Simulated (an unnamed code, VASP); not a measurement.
## Cross-check of B27P26 (V_P) between VASP and the unnamed code

One calculation is typed for both programs; each brings its own data sets. How far apart do they land? Of the first pair: The structure shown is the start of the unnamed-code relaxation below; VASP solves that cell, so the two are compared at the walk's first step.

Method: plane waves, with VASP 6.6.1 beside it; r2SCAN, in the unnamed code.

### 1. Set-up

The cell holds 53 atoms: 27 B and 26 P. Its edges and angles: a = 9.912 Å, b = 9.912 Å, c = 9.912 Å, α = 60.0°, β = 60.0°, γ = 60.0°. It derives from BP (BP (F-43m)). Nearest the centre at fractional (0.250, 0.583, 0.583): B17 at 2.00 Å, B9 at 2.00 Å, B15 at 2.03 Å, B18 at 2.05 Å, P33 at 3.26 Å, P40 at 3.27 Å, P34 at 3.28 Å, P39 at 3.29 Å. The cell carries charge +1.

### 2. The unnamed code: relaxation, r2SCAN

The unnamed code runs on its PAW soft_1 files.

The two programs are compared at the cell with which this relaxation starts, whose forces are those of its first step.

The input, input.yaml:

```yaml
crystal:
  lattice:
    - [0.0, 7.00869291, 7.00869291]
    - [7.00869291, 0.0, 7.00869291]
    - [7.00869291, 7.00869291, 0.0]
  atoms:
    - { symbol: B, position: [0.0, 0.0, 0.0] }
    - { symbol: P, position: [0.25, 0.25, 0.25] }
    - { symbol: B, position: [0.0, 0.0, 0.33333333] }
    - { symbol: P, position: [0.25, 0.25, 0.58333333] }
    - { symbol: B, position: [0.0, 0.0, 0.66666667] }
    - { symbol: P, position: [0.25, 0.25, 0.91666667] }
    - { symbol: B, position: [0.0, 0.33333333, 0.0] }
    - { symbol: P, position: [0.25, 0.58333333, 0.25] }
    - { symbol: B, position: [0.0, 0.33333333, 0.33333333] }
    - { symbol: B, position: [0.0, 0.33333333, 0.66666667] }
    - { symbol: P, position: [0.25, 0.58333333, 0.91666667] }
    - { symbol: B, position: [0.0, 0.66666667, 0.0] }
    - { symbol: P, position: [0.25, 0.91666667, 0.25] }
    - { symbol: B, position: [0.0, 0.66666667, 0.33333333] }
    - { symbol: P, position: [0.25, 0.91666667, 0.58333333] }
    - { symbol: B, position: [0.0, 0.66666667, 0.66666667] }
    - { symbol: P, position: [0.25, 0.91666667, 0.91666667] }
    - { symbol: B, position: [0.33333333, 0.0, 0.0] }
    - { symbol: P, position: [0.58333333, 0.25, 0.25] }
    - { symbol: B, position: [0.33333333, 0.0, 0.33333333] }
    - { symbol: P, position: [0.58333333, 0.25, 0.58333333] }
    - { symbol: B, position: [0.33333333, 0.0, 0.66666667] }
    - { symbol: P, position: [0.58333333, 0.25, 0.91666667] }
    - { symbol: B, position: [0.33333333, 0.33333333, 0.0] }
    - { symbol: P, position: [0.58333333, 0.58333333, 0.25] }
    - { symbol: B, position: [0.33333333, 0.33333333, 0.33333333] }
    - { symbol: P, position: [0.58333333, 0.58333333, 0.58333333] }
    - { symbol: B, position: [0.33333333, 0.33333333, 0.66666667] }
    - { symbol: P, position: [0.58333333, 0.58333333, 0.91666667] }
    - { symbol: B, position: [0.33333333, 0.66666667, 0.0] }
    - { symbol: P, position: [0.58333333, 0.91666667, 0.25] }
    - { symbol: B, position: [0.33333333, 0.66666667, 0.33333333] }
    - { symbol: P, position: [0.58333333, 0.91666667, 0.58333333] }
    - { symbol: B, position: [0.33333333, 0.66666667, 0.66666667] }
    - { symbol: P, position: [0.58333333, 0.91666667, 0.91666667] }
    - { symbol: B, position: [0.66666667, 0.0, 0.0] }
    - { symbol: P, position: [0.91666667, 0.25, 0.25] }
    - { symbol: B, position: [0.66666667, 0.0, 0.33333333] }
    - { symbol: P, position: [0.91666667, 0.25, 0.58333333] }
    - { symbol: B, position: [0.66666667, 0.0, 0.66666667] }
    - { symbol: P, position: [0.91666667, 0.25, 0.91666667] }
    - { symbol: B, position: [0.66666667, 0.33333333, 0.0] }
    - { symbol: P, position: [0.91666667, 0.58333333, 0.25] }
    - { symbol: B, position: [0.66666667, 0.33333333, 0.33333333] }
    - { symbol: P, position: [0.91666667, 0.58333333, 0.58333333] }
    - { symbol: B, position: [0.66666667, 0.33333333, 0.66666667] }
    - { symbol: P, position: [0.91666667, 0.58333333, 0.91666667] }
    - { symbol: B, position: [0.66666667, 0.66666667, 0.0] }
    - { symbol: P, position: [0.91666667, 0.91666667, 0.25] }
    - { symbol: B, position: [0.66666667, 0.66666667, 0.33333333] }
    - { symbol: P, position: [0.91666667, 0.91666667, 0.58333333] }
    - { symbol: B, position: [0.66666667, 0.66666667, 0.66666667] }
    - { symbol: P, position: [0.91666667, 0.91666667, 0.91666667] }
  host:
    repeats: [3, 3, 3]
    atoms:
      - { symbol: B, position: [0.0, 0.0, 0.0] }
      - { symbol: P, position: [0.75, 0.75, 0.75] }
total_charge: 1
basis:
  ecutwfc: 500
  xc_grid: 2
hamiltonian:
  xc: r2scan
  pseudopotentials: { kind: paw, paw: { folder: soft_1 } }
kpoints:
  mp_grid: { grid: [2, 2, 2], shift: [0.5, 0.5, 0.5] }
magnetization:
  spin_polarized: true
  initial_magnetization: 2
  spin_locking: { lock_magnetization: hard }
scf:
  occupations: { method: fixed }
  max_iter: 80
output:
  forces: true
  charged_corrections:
    epsilon: 9.31
    static_epsilon: 9.42
    defect_position: [0.25, 0.583333, 0.583333]
relax:
  f_tol: 0.02
  max_steps: 80
  random_displacement: { amplitude: 0.05, seed: 9832 }
checkpoint:
  write: "../qp1_M2.relax.run"
  compress: false
  write_wavefunctions: true
  write_every: 100000
```

On the command line:

```console
$ dft run input.yaml --threads 4 --pin off --max-ram 7536MiB --backend cpu --events-out ev --progress --plain --runs-dir out
```

Numbers of over 12 decimals in the logs are rounded to 6 here.

What it wrote:

```text
Warning: This run holds its total moment fixed (magnetization.spin_locking.lock_magnetization: hard) and mixes its density by anderson or broyden (scf.mixing.algorithm, typed or taken by auto). Slabs with a fixed moment have converged under broyden above another state at the same moment, at the default mixing steps and at smaller ones, and under scf.lower_state_search: standard, light or off a state that such a mixer [...]
Engine: dft, aarch64-unknown-linux-gnu
Pseudopotentials: kind: paw
Pseudopotential: B, paw, valence charge 3, recommended cutoff 500 eV (meta_gga), soft_1/B.paw
Pseudopotential: P, paw, valence charge 5, recommended cutoff 500 eV (meta_gga), soft_1/P.paw
Functional definition: r2SCAN
  parameter k0 = 0.174
  parameter k1 = 0.065
  parameter a1 = 4.9479
  exchange = r2scan_x(k0 = k0, k1 = k1, a1 = a1)
  correlation = r2scan_c
Crystal: 53 atoms, lattice volume = 688.559 Å³
Basis set: ecut = 500 eV, 17477 PW (Γ), exchange–correlation on 150×150×150 points (8 copies of the dense FFT grid, shifted against one another)
Bands: 159, of which v1, the nominal top of the filled ones, is band 105 counted from 1 (104 counted from 0)
Symmetry: 1 space group operations
k-points: 4 of 8 (time reversal used)
Non-local potential: B, projectors of the file, l = 0: 2, l = 1: 2, l = 2: 1
Non-local potential: P, projectors of the file, l = 0: 2, l = 1: 2, l = 2: 1
PAW form: soft (Blöchl's): semilocal exchange-correlation on the pseudo side does not see the compensation charge
PAW frozen core: B, regenerated for the run's functional (the file was generated under x = pbe(κ = 0.804, μ = 0.219515), c = pbe(β = 0.066725))
PAW frozen core: P, regenerated for the run's functional (the file was generated under x = pbe(κ = 0.804, μ = 0.219515), c = pbe(β = 0.066725))
PAW one-centre angular grid: B, 302 points (default); XC on 223 of its mesh's 2233 points in the sphere
PAW one-centre angular grid: P, 302 points (default); XC on 160 Gauss nodes
Initial density: superposition of atomic densities (chi_scale 0.1, normalization cell)
Starting moments: Σ|m| = 2 μB on 53 of 53 sites
Initial wavefunctions: pseudopotential atomic-orbital guess
Functional: x = r2scan, c = r2scan; τ floored in thin density (d = 2e-4 eV/Å³)
SCF iter   1: F=—  HF=-23994.981695 eV  |F-HF|=—  |Δ(HF+E_count)|=         —  Δρ=3.64e-2 (↑3.58e-2 ↓3.64e-2)  dr2=3.79e1  dr2_τ=1.00e0  dr2_m=9.63e-2  M=2.000 μB ∫|m|=2.003 μB  β_m=1.20  ethr=3.10e-3  ⟨swp⟩=5.0  Hψ=4653  notcnv=0  defer=402
preconditioner: auto → Resta (q_TF=auto, 2.238 Å⁻¹)  ε∞=4.5  [insulator: Δε(μ)=0.129 eV  Ē_g=10.956 eV  n_scr=136 (ndim 8)  ℏωp=20.5 eV  f_vac=0.000  ε∞_Penn≈4.5]
spin=Collinear: Resta preconditioning applied to the charge; magnetization (m = ρ↑ − ρ↓) channel mixes plain (no charge-response kernel on spin).
SCF iter   2: F=—  HF=-23990.556966 eV  |F-HF|=—  |Δ(HF+E_count)|=    4.42e0  Δρ=2.52e-2 (↑2.51e-2 ↓2.52e-2)  dr2=1.73e1  dr2_τ=3.46e-2  dr2_m=2.61e-3  M=2.000 μB ∫|m|=2.113 μB  β_m=1.20  ethr=3.10e-3  ⟨swp⟩=3.0  Hψ=1954  notcnv=0  defer=414  κ⁻¹=1.0e0(r=1)
SCF iter   3: F=—  HF=-23988.502574 eV  |F-HF|=—  |Δ(HF+E_count)|=    2.05e0  Δρ=9.28e-3 (↑9.28e-3 ↓9.24e-3)  dr2=2.17e0  dr2_τ=7.24e-3  dr2_m=1.43e-3  M=2.000 μB ∫|m|=2.236 μB  β_m=1.20  ethr=3.10e-3  ⟨swp⟩=2.5  Hψ=1836  notcnv=0  defer=414  κ⁻¹=6.3e-2(r=2)
SCF iter   4: F=—  HF=-23988.469811 eV  |F-HF|=—  |Δ(HF+E_count)|=   3.28e-2  Δρ=4.40e-3 (↑4.40e-3 ↓4.40e-3)  dr2=5.84e-1  dr2_τ=1.39e-3  dr2_m=2.22e-4  M=2.000 μB ∫|m|=2.221 μB  β_m=1.20  ethr=1.03e-3  ⟨swp⟩=2.8  Hψ=1556  notcnv=0  defer=416  κ⁻¹=9.7e-3(r=3)
SCF iter   5: F=—  HF=-23988.448540 eV  |F-HF|=—  |Δ(HF+E_count)|=   2.13e-2  Δρ=9.55e-4 (↑9.06e-4 ↓9.55e-4)  dr2=1.85e-2  dr2_τ=2.86e-4  dr2_m=2.49e-4  M=2.000 μB ∫|m|=2.184 μB  β_m=1.20  ethr=2.78e-4  ⟨swp⟩=3.0  Hψ=1710  notcnv=0  defer=416  κ⁻¹=3.0e-4(r=4)
SCF iter   6: F=—  HF=-23988.453312 eV  |F-HF|=—  |Δ(HF+E_count)|=   4.77e-3  Δρ=6.67e-4 (↑6.67e-4 ↓6.54e-4)  dr2=7.80e-3  dr2_τ=1.20e-4  dr2_m=2.36e-5  M=2.000 μB ∫|m|=2.199 μB  β_m=1.20  ethr=8.81e-6  ⟨swp⟩=3.6  Hψ=1524  notcnv=0  defer=416  κ⁻¹=1.9e-4(r=5)
SCF iter   7: F=—  HF=-23988.456893 eV  |F-HF|=—  |Δ(HF+E_count)|=   3.58e-3  Δρ=2.48e-4 (↑2.19e-4 ↓2.48e-4)  dr2=1.02e-3  dr2_τ=1.37e-5  dr2_m=1.82e-5  M=2.000 μB ∫|m|=2.209 μB  β_m=1.20  ethr=3.71e-6  ⟨swp⟩=3.0  Hψ=2004  notcnv=0  defer=416  κ⁻¹=1.5e-5(r=6)
[...]
k-point 2 ↑: bands = [... 101 lower, 6.4524, 6.7220, 6.9666, 7.2904, 8.1111, 8.8630, 8.9601, 9.6793, ... 50 higher]
  k-point 3 ↓: bands = [... 101 lower, 6.4789, 6.7895, 7.0084, 8.4002, 9.2269, 9.7256, 9.9079, 10.0552, ... 50 higher]
--- Relaxed structure (6 steps of the walk, 6 accepted, 0 SCFs on fresh bases) ---
  F+E_penalty+E_count = -23991.24836539 eV   max|allowed force component| = 1.571e-2 eV/Å
  atoms:
    - { symbol: B, position: [-0.000234866, -0.00137572, 0.00173927] }
    - { symbol: P, position: [0.249976, 0.248482, 0.251570] }
    - { symbol: B, position: [-0.000369578, -0.00213307, 0.334582] }
    - { symbol: P, position: [0.249341, 0.248925, 0.584260] }
    - { symbol: B, position: [-0.0003328, -0.00214364, 0.669829] }
    - { symbol: P, position: [0.249407, 0.248986, 0.919013] }
    - { symbol: B, position: [-0.000385347, 0.331465, 0.000994174] }
    - { symbol: P, position: [0.249328, 0.581158, 0.252031] }
    - { symbol: B, position: [1.4451156614830873e-5, 0.331850, 0.334956] }
    - { symbol: B, position: [-0.000402695, 0.331442, 0.669715] }
    - { symbol: P, position: [0.249575, 0.581409, 0.919249] }
    - { symbol: B, position: [-0.000338078, 0.666727, 0.000961472] }
    - { symbol: P, position: [0.249410, 0.915908, 0.252098] }
    - { symbol: B, position: [-0.000389971, 0.666612, 0.334537] }
    - { symbol: P, position: [0.249577, 0.916167, 0.584504] }
    - { symbol: B, position: [-0.040529, 0.678663, 0.681769] }
    - { symbol: P, position: [0.249480, 0.915349, 0.918459] }
    - { symbol: B, position: [0.334028, -0.00216561, 0.000940728] }
    - { symbol: P, position: [0.583609, 0.248220, 0.251335] }
    - { symbol: B, position: [0.334893, -0.00214695, 0.334604] }
    - { symbol: P, position: [0.584088, 0.248979, 0.584351] }
    - { symbol: B, position: [0.334003, -0.00203047, 0.668927] }
    - { symbol: P, position: [0.583659, 0.248192, 0.918598] }
    - { symbol: B, position: [0.334897, 0.331488, 0.000968609] }
    - { symbol: P, position: [0.584077, 0.581232, 0.252116] }
    - { symbol: B, position: [0.334774, 0.331441, 0.334530] }
    - { symbol: P, position: [0.584331, 0.581397, 0.584517] }
    - { symbol: B, position: [0.346834, 0.291291, 0.681766] }
    - { symbol: P, position: [0.583522, 0.581303, 0.918463] }
    - { symbol: B, position: [0.333983, 0.665807, 0.00108339] }
    - { symbol: P, position: [0.583666, 0.915486, 0.251294] }
    - { symbol: B, position: [0.346826, 0.678661, 0.294409] }
    - { symbol: P, position: [0.583525, 0.915347, 0.584422] }
    - { symbol: B, position: [0.347723, 0.679567, 0.682644] }
    - { symbol: P, position: [0.583522, 0.915348, 0.918475] }
    - { symbol: B, position: [0.666785, -0.00140016, 0.00173291] }
    - { symbol: P, position: [0.916656, 0.248491, 0.251613] }
    - { symbol: B, position: [0.666809, -0.00138207, 0.334703] }
    - { symbol: P, position: [0.916639, 0.248482, 0.584907] }
    - { symbol: B, position: [0.665988, -0.00215756, 0.668973] }
    - { symbol: P, position: [0.916403, 0.248228, 0.918549] }
    - { symbol: B, position: [0.666797, 0.331602, 0.00174796] }
    - { symbol: P, position: [0.916645, 0.581802, 0.251583] }
    - { symbol: B, position: [0.666044, 0.331456, 0.334572] }
    - { symbol: P, position: [0.917108, 0.581154, 0.584274] }
    - { symbol: B, position: [0.666025, 0.331505, 0.669843] }
    - { symbol: P, position: [0.917154, 0.581230, 0.919037] }
    - { symbol: B, position: [0.666015, 0.665843, 0.000960689] }
    - { symbol: P, position: [0.916406, 0.915435, 0.251335] }
    - { symbol: B, position: [0.666029, 0.666722, 0.334611] }
    - { symbol: P, position: [0.917155, 0.915922, 0.584349] }
    - { symbol: B, position: [0.666159, 0.665807, 0.668936] }
    - { symbol: P, position: [0.916365, 0.915493, 0.918603] }
```

It took 6.2 min on 4 threads of Arm Neoverse V1, shared host; peak memory 3.7 GiB.

### 3. VASP: single point, r2SCAN, start cell, pair 1

The same cell, functional and mesh now go to VASP, with its own data sets.

Lines of VASP's logs that name or quote its potential files are left out.

The input, INCAR:

```
SYSTEM = B27P26
PREC = Accurate
ENCUT = 460
EDIFF = 1E-06
NELM = 200
ISMEAR = 0
SIGMA = 0.01
LREAL = Auto
ALGO = Normal
METAGGA = R2SCAN
LASPH = .TRUE.
NELECT = 210
NBANDS = 144
ISPIN = 2
MAGMOM = 0 0.01 0.01 0.01 0 0 0.01 0 0.17 0.02 0.01 0.02 0.01 0 0.17 0.02 0.17 0.17 0 0 0.02 0 0.01 0.01 0.02 0.01 0.02 -0 -0 -0 -0 -0 -0 -0 -0 -0 -0 -0 -0 -0 -0 -0 -0 -0 -0 -0 -0 -0 -0 -0 -0 -0 -0
LORBIT = 11
LWAVE = .FALSE.
LCHARG = .FALSE.
ISIF = 2
ISYM = 0
NUPDOWN = 2
GGA_COMPAT = .FALSE.
LMIXTAU = .TRUE.
KPAR = 4
```

The input, POSCAR:

```
B27P26
1.0
    0.0000000000      7.0086929125      7.0086929125
    7.0086929125      0.0000000000      7.0086929125
    7.0086929125      7.0086929125      0.0000000000
B P
27 26
Direct
    0.0012032914      0.9951904727      0.9986557408
    0.0003356546      0.9968835130      0.3390366121
    0.9967095862      0.0026650476      0.6629315278
    0.9983056755      0.3390707839      0.9961168223
    0.9981776916      0.3335606267      0.3389396610
    0.9971335597      0.3387076634      0.6677203665
    0.9989707781      0.6613302306      0.0024427522
    0.0056490562      0.6665526024      0.3319170249
    0.0024261300      0.6628915060      0.6634782060
    0.3325509520      0.9946958013      0.0043891922
    0.3274083383      0.0015430124      0.3369039747
    0.3372847162      0.9951888319      0.6695218436
    0.3293406529      0.3311705234      0.0054577224
    0.3283416792      0.3356824203      0.3317418853
    0.3293978676      0.3326797920      0.6724575550
    0.3318779306      0.6632698219      0.0059943417
    0.3372461926      0.6626717789      0.3365065397
    0.3305589971      0.6667826025      0.6724484235
    0.6684578792      0.9965604143      0.0049772476
    0.6611106461      0.9993079309      0.3363425291
    0.6624447751      0.0033094616      0.6638289133
    0.6624543346      0.3329007319      0.0056522665
    0.6676130711      0.3293594153      0.3386956783
    0.6662768734      0.3382937489      0.6671823204
    0.6705169650      0.6633214721      0.0032653021
    0.6655507037      0.6625227497      0.3390164942
    0.6711606656      0.6638478898      0.6690962293
    0.2458678132      0.2518438205      0.2474158908
    0.2529299717      0.2482813160      0.5783332999
    0.2533935389      0.2440014881      0.9180091895
    0.2518128590      0.5771792331      0.2517764756
    0.2515177968      0.5884720663      0.9132172118
    0.2527900027      0.9106897077      0.2526674406
    0.2542245783      0.9138832419      0.5791298107
    0.2546309308      0.9140213561      0.9188737587
    0.5830086367      0.2559118401      0.2468669296
    0.5841464380      0.2440045557      0.5865797020
    0.5811391726      0.2521020713      0.9121489670
    0.5837251041      0.5776299590      0.2540887470
    0.5821610464      0.5784726269      0.5843884232
    0.5854627320      0.5789344105      0.9212966784
    0.5890239523      0.9141068213      0.2503130073
    0.5822286054      0.9167272101      0.5888114305
    0.5879941597      0.9127441564      0.9136982573
    0.9175130913      0.2478658320      0.2459114020
    0.9134681145      0.2548806921      0.5852695433
    0.9220860552      0.2485663192      0.9170744218
    0.9154037821      0.5784246864      0.2548406703
    0.9136120786      0.5805558256      0.5891512942
    0.9124392494      0.5835630910      0.9221995571
    0.9184914477      0.9150696970      0.2546288619
    0.9148664494      0.9117177882      0.5862683743
    0.9198222950      0.9195288024      0.9163630195
```

The input, KPOINTS:

```
Points of the shifted mesh
8
Reciprocal
 0.2500000000  0.2500000000  0.2500000000 1
 0.2500000000  0.2500000000  0.7500000000 1
 0.2500000000  0.7500000000  0.2500000000 1
 0.2500000000  0.7500000000  0.7500000000 1
 0.7500000000  0.2500000000  0.2500000000 1
 0.7500000000  0.2500000000  0.7500000000 1
 0.7500000000  0.7500000000  0.2500000000 1
 0.7500000000  0.7500000000  0.7500000000 1
```

The projector-augmented-wave data sets are B and P (PBE family, release 64).

On the command line:

```console
$ mpirun -np 8 vasp_std
```

What it wrote:

```text
[banner, memory and clock lines left out]
running    8 mpi-ranks, on    1 nodes
[...]
|                                                                             |
|           W    W    AA    RRRRR   N    N  II  N    N   GGGG   !!!           |
|           W    W   A  A   R    R  NN   N  II  NN   N  G    G  !!!           |
|           W    W  A    A  R    R  N N  N  II  N N  N  G       !!!           |
|           W WW W  AAAAAA  RRRRR   N  N N  II  N  N N  G  GGG   !            |
|           WW  WW  A    A  R   R   N   NN  II  N   NN  G    G                |
|           W    W  A    A  R    R  N    N  II  N    N   GGGG   !!!           |
|                                                                             |
|     For optimal performance we recommend to set                             |
|       NCORE = 2 up to number-of-cores-per-socket                            |
|     NCORE specifies how many cores store one orbital (NPAR=cpu/NCORE).      |
|     This setting can greatly improve the performance of VASP for DFT.       |
[...]
DAV:   5    -0.498651704338E+03   -0.52630E-01   -0.52497E-01  5744   0.142E+00BRMIX: very serious problems
 the old and the new charge density differ
 old charge density:   211.00000 new  210.00000
BRMIX: very serious problems
 the old and the new charge density differ
 old charge density:   211.00000 new  210.00000
BRMIX: very serious problems
 the old and the new charge density differ
 old charge density:   211.00000 new  210.00000
BRMIX: very serious problems
 the old and the new charge density differ
 old charge density:   211.00000 new  210.00000
    0.356E+01
DAV:   6    -0.474540692121E+03    0.24111E+02   -0.20431E+01  5320   0.963E+00    0.217E+01
DAV:   7    -0.447458533795E+03    0.27082E+02   -0.59904E+00  5576   0.590E+00    0.503E+00
DAV:   8    -0.453168135528E+03   -0.57096E+01   -0.77378E+00  4984   0.684E+00    0.200E+00
DAV:   9    -0.453683113820E+03   -0.51498E+00   -0.75766E-01  5456   0.252E+00    0.973E-01
[...]
DAV:  17    -0.453693213367E+03   -0.96099E-04   -0.79602E-04  5560   0.472E-02    0.490E-02
DAV:  18    -0.453693241419E+03   -0.28051E-04   -0.76434E-05  5640   0.215E-02    0.392E-02
DAV:  19    -0.453693240546E+03    0.87247E-06   -0.45532E-06  5048   0.532E-03
   1 F= -.45369324E+03 E0= -.45369324E+03  d E =-.951400E-05  mag=     2.0000
```

Hardware: 8 MPI ranks of Intel Xeon 6975P-C (Granite Rapids), shared host.

From OUTCAR (step 3):

```text
  FREE ENERGIE OF THE ION-ELECTRON SYSTEM (eV)
  ---------------------------------------------------
  free  energy   TOTEN  =      -453.6932405461 eV

  energy  without entropy=     -453.6932310321  energy(sigma->0) =     -453.69323579

 magnetization (x)
# of ion       s       p       d       tot
------------------------------------------
    1        0.001   0.011   0.000   0.012
    2        0.001   0.008   0.000   0.009
    3        0.001   0.011   0.000   0.012
    4        0.001   0.009   0.000   0.010
    5        0.001   0.013   0.000   0.014
    6        0.001   0.010   0.000   0.011
    7        0.001   0.013   0.000   0.014
    8        0.001   0.011   0.000   0.012
    9        0.046   0.107   0.000   0.153
   10        0.007   0.008   0.000   0.015
   11        0.001   0.011   0.000   0.013
   12        0.005   0.011   0.000   0.016
   13        0.001   0.011   0.000   0.012
[...]
--------------------------------------------------
tot          0.237   0.789   0.000   1.026

[... 1 further part left out ...]
```

The cell is charged against a uniform background.

The run ends at a pressure of -15.57 GPa, with forces up to 2.3 eV/Å.

(Part 1 of 2 ends here.)

[Lines on the potential files, build, host, timing and source positions are cut from VASP's logs without a mark.]

[Logs are printed without paths, hosts, clocks, repeated set-up lines and the standing remarks that a program may print on its own settings, such as how far it seeks lower states.]

[Hosts, paths, dates, database ids (printed as entryN), source tags and the programs' standing remarks are cut or masked in the printed files.]

[VASP runs that did not converge can be left out without a line of their own.]
